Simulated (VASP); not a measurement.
# Sb2Au (Pa-3) in VASP: notebook, part 2 of 3

VASP 6.6.1. The steps go on from the part before.

## (4) Relaxation of the atoms, r2SCAN

This run uses another cell than the first one, of 23.96 Å³/atom.

POSCAR reads:

```
Sb2Au
1.0
    6.6002771600      0.0000000000      0.0000000000
    0.0000000000      6.6002771600      0.0000000000
    0.0000000000      0.0000000000      6.6002771600
Sb Au
8 4
Direct
    0.3766951400      0.3766951400      0.3766951400
    0.1233048600      0.6233048600      0.8766951400
    0.8766951400      0.1233048600      0.6233048600
    0.6233048600      0.8766951400      0.1233048600
    0.6233048600      0.6233048600      0.6233048600
    0.8766951400      0.3766951400      0.1233048600
    0.1233048600      0.8766951400      0.3766951400
    0.3766951400      0.1233048600      0.8766951400
    0.0000000000      0.0000000000      0.0000000000
    0.5000000000      0.0000000000      0.5000000000
    0.5000000000      0.5000000000      0.0000000000
    0.0000000000      0.5000000000      0.5000000000
```

INCAR.step1 reads:

```
SYSTEM = Sb2Au
PREC = Accurate ; ENCUT = 500
ISMEAR = -1 ; SIGMA = 0.1
LREAL = .False. ; LASPH = .True.
NELM = 120 ; GGA = PE
ALGO = Normal ; EDIFF = 1E-5
LWAVE = .True. ; LCHARG = .False.
GGA_COMPAT = .False. ; IBRION = 2
EDIFFG = -0.01 ; NELMIN = 4
NSW = 100 ; KPAR = 4
```

INCAR.step2 reads:

```
SYSTEM = Sb2Au
PREC = Accurate ; ENCUT = 500
EDIFF = 1E-7 ; ISMEAR = -1
SIGMA = 0.1 ; LREAL = .False.
LASPH = .True. ; NELM = 120
ALGO = Normal ; ISIF = 2
LWAVE = .False. ; LCHARG = .False.
METAGGA = R2SCAN ; LMIXTAU = .True.
IBRION = 2 ; NSW = 50
EDIFFG = -0.01 ; ISTART = 1
GGA_COMPAT = .False. ; NELMIN = 4
KPAR = 4
```

KPOINTS reads:

```
regular mesh
0
Gamma
  5 5 5
  0 0 0
```

Potentials or basis: VASP PAW PBE potentials, release 64 (Sb, Au).

The run is started by

```sh
> cat potpaw_PBE.64/Sb/POTCAR potpaw_PBE.64/Au/POTCAR > POTCAR
> cp INCAR.step1 INCAR
> mpirun -np 4 vasp_std > vasp.out
> cp INCAR.step2 INCAR
> mpirun -np 4 vasp_std > vasp.out
```

OUTCAR:

```text
SYSTEM = Sb2Au
   PREC = Accurate
   ENCUT = 500
   EDIFF = 1E-7
   ISMEAR = -1
   LREAL = .False.
   LASPH = .True.
   NELM = 120
   ISIF = 2
   METAGGA = R2SCAN
   IBRION = 2
   NSW = 50
   EDIFFG = -0.01
   ISTART = 1
   NELMIN = 4

 ion  position               nearest neighbor table
   1  0.377  0.377  0.377-  10 2.74  11 2.74  12 2.74   5 2.82   6 3.70   7 3.70   8 3.70   8 3.70
                             7 3.70   6 3.70
   2  0.123  0.623  0.877-   9 2.74  11 2.74  12 2.74   6 2.82   5 3.70   7 3.70   8 3.70   7 3.70
                             8 3.70   5 3.70
   3  0.877  0.123  0.623-   9 2.74  10 2.74  12 2.74   7 2.82   6 3.70   5 3.70   8 3.70   6 3.70
                             5 3.70   8 3.70
   4  0.623  0.877  0.123-   9 2.74  10 2.74  11 2.74   8 2.82   6 3.70   7 3.70   5 3.70   5 3.70
                             6 3.70   7 3.70
   5  0.623  0.623  0.623-  10 2.74  11 2.74  12 2.74   1 2.82   2 3.70   3 3.70   4 3.70   4 3.70
                             3 3.70   2 3.70
   6  0.877  0.377  0.123-   9 2.74  11 2.74  12 2.74   2 2.82   1 3.70   3 3.70   4 3.70   3 3.70
                             4 3.70   1 3.70
   7  0.123  0.877  0.377-   9 2.74  10 2.74  12 2.74   3 2.82   2 3.70   1 3.70   4 3.70   2 3.70
                             1 3.70   4 3.70
   8  0.377  0.123  0.877-   9 2.74  10 2.74  11 2.74   4 2.82   2 3.70   3 3.70   1 3.70   1 3.70
                             2 3.70   3 3.70
   9  0.000  0.000  0.000-   2 2.74   3 2.74   4 2.74   6 2.74   7 2.74   8 2.74
  10  0.500  0.000  0.500-   1 2.74   3 2.74   4 2.74   5 2.74   7 2.74   8 2.74
  11  0.500  0.500  0.000-   1 2.74   2 2.74   4 2.74   5 2.74   6 2.74   8 2.74
  12  0.000  0.500  0.500-   1 2.74   2 2.74   3 2.74   5 2.74   6 2.74   7 2.74

  LATTYP: Found a simple cubic cell.
 ALAT       =     6.6002771600

  Lattice vectors:

 A1 = (   6.6002771600,   0.0000000000,   0.0000000000)
 A2 = (   0.0000000000,   6.6002771600,   0.0000000000)
 A3 = (   0.0000000000,   0.0000000000,   6.6002771600)

Analysis of symmetry for initial positions (statically):
=====================================================================
 Subroutine PRICEL returns:
 Original cell was already a primitive cell.

 Routine SETGRP: Setting up the symmetry group for a
 simple cubic supercell.

 Subroutine GETGRP returns: Found 24 space group operations
 (whereof  6 operations were pure point group operations)
 out of a pool of 48 trial point group operations.

The static configuration has the point symmetry S_6 .
 The point group associated with its full space group is T_h .

Analysis of symmetry for dynamics (positions and initial velocities):
=====================================================================
 Subroutine PRICEL returns:
 Original cell was already a primitive cell.

 Routine SETGRP: Setting up the symmetry group for a
 simple cubic supercell.

 Subroutine GETGRP returns: Found 24 space group operations
 (whereof  6 operations were pure point group operations)
 out of a pool of 48 trial point group operations.

The dynamic configuration has the point symmetry S_6 .
 The point group associated with its full space group is T_h .

 Subroutine INISYM returns: Found 24 space group operations
 (whereof  6 operations are pure point group operations),
 and found     1 'primitive' translations

----------------------------------------------------------------------------------------

                                     Primitive cell

  volume of cell :     287.5322

  direct lattice vectors                    reciprocal lattice vectors
[... 56 lines left out ...]

 Subroutine IBZKPT returns following result:
 ===========================================

 Found     11 irreducible k-points:

 Following reciprocal coordinates:
            Coordinates               Weight
  0.000000  0.000000  0.000000      1.000000
  0.200000  0.000000  0.000000      6.000000
  0.400000  0.000000  0.000000      6.000000
  0.200000  0.200000  0.000000     12.000000
  0.400000  0.200000  0.000000     12.000000
 -0.200000  0.400000  0.000000     12.000000
  0.400000  0.400000  0.000000     12.000000
  0.200000  0.200000  0.200000      8.000000
  0.400000  0.200000  0.200000     24.000000
  0.400000  0.400000  0.200000     24.000000
  0.400000  0.400000  0.400000      8.000000
   k-points           NKPTS =     11   k-points in BZ     NKDIM =     11   number of bands    NBANDS=     50
   number of dos      NEDOS =    301   number of ions     NIONS =     12
   total plane-waves  NPLWV = 110592
   dimension x,y,z NGX =    48 NGY =   48 NGZ =   48
   dimension x,y,z NGXF=    96 NGYF=   96 NGZF=   96
   ions per type =               8   4
   NGX,Y,Z   is equivalent  to a cutoff of  12.09, 12.09, 12.09 a.u.
   NGXF,Y,Z  is equivalent  to a cutoff of  24.18, 24.18, 24.18 a.u.
 SYSTEM =  Sb2Au
   PREC   = accura    normal or accurate (medium, high low for compatibility)
   ISTART =      1    job   : 0-new  1-cont  2-samecut
   ICHARG =      0    charge: 1-file 2-atom 10-const
   ISPIN  =      1    spin polarized calculation?
   LNONCOLLINEAR =      F non collinear calculations
   LSORBIT =      F    spin-orbit coupling
   LASPH  =      T    aspherical Exc in radial PAW
   ENCUT  =  500.0 eV  36.75 Ry    6.06 a.u.  12.03 12.03 12.03*2*pi/ulx,y,z
   NELM   =    120;   NELMIN=  4; NELMDL=  0     # of ELM steps
   EDIFF  = 0.1E-06   stopping-criterion for ELM
   LREAL  =      F    real-space projection
   EDIFFG = -.1E-01   stopping-criterion for IOM
   NSW    =     50    number of steps for IOM
   IBRION =      2    ionic relax: 0-MD 1-quasi-New 2-CG
   NFREE  =      1    steps in history (QN), initial steepest desc. (CG)
   ISIF   =      2    stress and relaxation
   ISYM   =      2    0-nonsym 1-usesym 2-fastsym
   POTIM  = 0.5000    time-step for ionic-motion
   TEBEG  =    0.0;   TEEND  =   0.0 temperature during run
   PSTRESS=    0.0 pullay stress
   NELECT =      84.0000    total number of electrons
   NUPDOWN=      -1.0000    fix difference up-down
   EMIN   =  10.00;   EMAX   =-10.00  energy-range for DOS
   EFERMI =   0.00;   METHOD = LEGACY
   ISMEAR =    -1;   SIGMA  =   0.10  broadening in eV -4-tet -1-fermi 0-gaus
   EFERMI_NEDOS =   21; number of points for ismear=-14 and -15
   IALGO  =     38    algorithm
   IMIX   =      4    mixing-type and parameters
     AMIX     =   0.40;   BMIX     =  1.00
     AMIX_MAG =   1.60;   BMIX_MAG =  1.00
  volume/ion in A,a.u.               =      23.96       161.70
  Fermi-wavevector in a.u.,A,eV,Ry     =   1.086273  2.052759 16.054733  1.179990
  Thomas-Fermi vector in A             =   2.222406
   LORBIT       =      0    0 simple, 1 ext, 2 COOP (PROOUT), +10 PAW based schemes
   METAGGA = R2SCAN    functional components
   LHFCALC =     F    Hartree Fock is set to
   AEXX    =    0.0000 exact exchange contribution
   IVDW    =     0    specifies the selected vdW correction
   LEPSILON=     F    determine dielectric tensor
   LRPA    =     F    only Hartree local field effects (RPA)
 conjugate gradient relaxation of ions
 non-spin polarized calculation
  energy-cutoff  :      500.00
  volume of cell :      287.53
 maximum number of plane-waves:      7333
   NGX = 25   NGY = 25   NGZ = 25

--------------------------------------- Ionic step        1  -------------------------------------------

 number of electron      83.9999985 magnetization

 Free energy of the ion-electron system (eV)
  ---------------------------------------------------
  ext. energy  EPLUGINS =         0.00000000
  ---------------------------------------------------
  free energy    TOTEN  =      -408.59926487 eV

  energy without entropy =     -408.46500709  energy(sigma->0) =     -408.53213598

------------------------ aborting loop because EDIFF is reached ----------------------------------------

  FORCE on cell =-STRESS in cart. coord.  units (eV):
  Direction    XX          YY          ZZ          XY          YZ          ZX
  --------------------------------------------------------------------------------------
  -------------------------------------------------------------------------------------
  Total       10.4364518     10.4364518     10.4364518      0.0000000     -0.0000000      0.0000000
  in kB       58.1536444     58.1536444     58.1536444      0.0000000     -0.0000000      0.0000000
  external PRESSURE =      58.1536444 kB  Pullay stress =       0.0000000 kB
[... 79 lines left out ...]
--------------------------------------- Ionic step        3  -------------------------------------------

 number of electron      83.9999981 magnetization

 Free energy of the ion-electron system (eV)
  ---------------------------------------------------
  ext. energy  EPLUGINS =         0.00000000
  ---------------------------------------------------
  free energy    TOTEN  =      -408.60977576 eV

  energy without entropy =     -408.47674183  energy(sigma->0) =     -408.54325880

 E-fermi :   8.6702     XC(G=0): -11.2365

 val. band max:        8.6326688642   @ k =   0.4000   0.4000   0.2000
 cond. band min:       8.9141269353   @ k =   0.4000   0.4000   0.2000
 fundamental gap:      0.2814580711
 Fermi energy:         8.6701756772

 k-point     1 :       0.0000    0.0000    0.0000
  band No.  band energies     occupation
      1      -4.5923      2.00000
      2      -2.4739      2.00000
      3      -2.4739      2.00000
      4      -2.4739      2.00000
      5      -0.8605      2.00000
      6      -0.8605      2.00000
[... 611 lines left out ...]
  FREE ENERGIE OF THE ION-ELECTRON SYSTEM (eV)
  ---------------------------------------------------
  free  energy   TOTEN  =      -408.6097757623 eV

  energy  without entropy=     -408.4767418348  energy(sigma->0) =     -408.54325880

 reached required accuracy - stopping structural energy minimisation
```

Run time: 4.8 min. Hardware: 4 MPI ranks of AMD EPYC 9R45 (Zen 5), shared host; peak memory 0.43 GiB.

What came out:

```yaml
Free_energy: -408.6098 eV
Energy_gained_by_relaxing: 0.9 meV/atom
Ionic_steps: 3
Pressure_after_relaxing: 5.7 GPa
Band_gap_on_the_k_mesh: zero (bands 42 and 43 overlap by 1.43 eV)
```

Forces on the atoms (eV/Å):
```
Sb   0.002  0.002  0.002
Sb  -0.002 -0.002  0.002
Sb   0.002 -0.002 -0.002
Sb  -0.002  0.002 -0.002
Sb  -0.002 -0.002 -0.002
Sb   0.002  0.002 -0.002
Sb  -0.002  0.002  0.002
Sb   0.002 -0.002  0.002
Au   0.000  0.000  0.000
Au   0.000  0.000  0.000
Au   0.000  0.000  0.000
Au   0.000  0.000  0.000
```

The path:
| step | energy change (eV) | largest force (eV/Å) | pressure (GPa) |
| --- | --- | --- | --- |
| 1 | 0.0000 | 0.1857 | 5.82 |
| 2 | -0.0090 | 0.0685 | 5.72 |
| 3 | -0.0105 | 0.0028 | 5.66 |

Final structure:
```
Sb Au
1.0
     6.60028    0.00000    0.00000
     0.00000    6.60028    0.00000
     0.00000    0.00000    6.60028
Sb Au
8 4
Direct
  0.37541 0.37541 0.37541
  0.12459 0.62459 0.87541
  0.87541 0.12459 0.62459
  0.62459 0.87541 0.12459
  0.62459 0.62459 0.62459
  0.87541 0.37541 0.12459
  0.12459 0.87541 0.37541
  0.37541 0.12459 0.87541
  0.00000 0.00000 0.00000
  0.50000 0.00000 0.50000
  0.50000 0.50000 0.00000
  0.00000 0.50000 0.50000
```

Caveat: the PAW data sets were made with another functional, which shifts forces and pressure a little; spin-orbit coupling is left out, which moves the levels of the heavy elements.

[end of part 2 of 3]

The gap in the log of VASP goes by the Fermi energy; the results here count the filled bands.